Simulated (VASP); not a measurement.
**Ta2InS4: single point with PBE**

The system is Ta2InS4, a slab with vacuum.

```
CELL_PARAMETERS angstrom
3.31575 0.00000 0.00000
-1.65788 2.87152 0.00000
0.00000 0.00000 26.93680
ATOMIC_POSITIONS crystal
S 0.66667 0.33333 0.27843
S 0.66667 0.33333 0.39375
S 0.66667 0.33333 0.60625
S 0.66667 0.33333 0.72157
Ta 0.00000 0.00000 0.33609
Ta 0.00000 0.00000 0.66391
In 0.66667 0.33333 0.50000
```

The cell isn't the ideal one: the (0 0 1) slab of TaInS2, cut from the database cell, not relaxed.

```yaml
Program: VASP 6.6.1
Task: single point
Functional: PBE
Potentials_or_basis: VASP PAW PBE potentials, release 64 (S, Ta_pv, In_d)
Cutoff: 520 eV
k_mesh: 9 × 9 × 1
Occupations: fermi-dirac, width 0.05 eV
Spin: no spin polarisation
```

* Largest force: 0.301 eV/Å
* Band gap on the k mesh: none (metal or under the smearing width)

Forces in eV/Å, atoms in the order of the input:
```
S    0.000  0.000 -0.040
S    0.000  0.000  0.243
S    0.000  0.000 -0.243
S    0.000  0.000  0.040
Ta   0.000  0.000 -0.301
Ta   0.000  0.000  0.301
In   0.000  0.000  0.000
```

Levels at points of the mesh, in eV from the Fermi level:
```
           k point  band 26  band 27  band 28  band 29  band 30  band 31  band 32  band 33
(0.00, 0.00, 0.00)    -1.54    -1.53    -1.53     0.36     0.96     2.99     2.99     3.01
```

Wall time 4.2 min on 1 thread of Intel(R) Xeon(R) Platinum 8488C (Sapphire Rapids), with other jobs on the host, peak memory 0.45 GiB.

The run has no spin-orbit coupling, so splittings on Ta are missing.
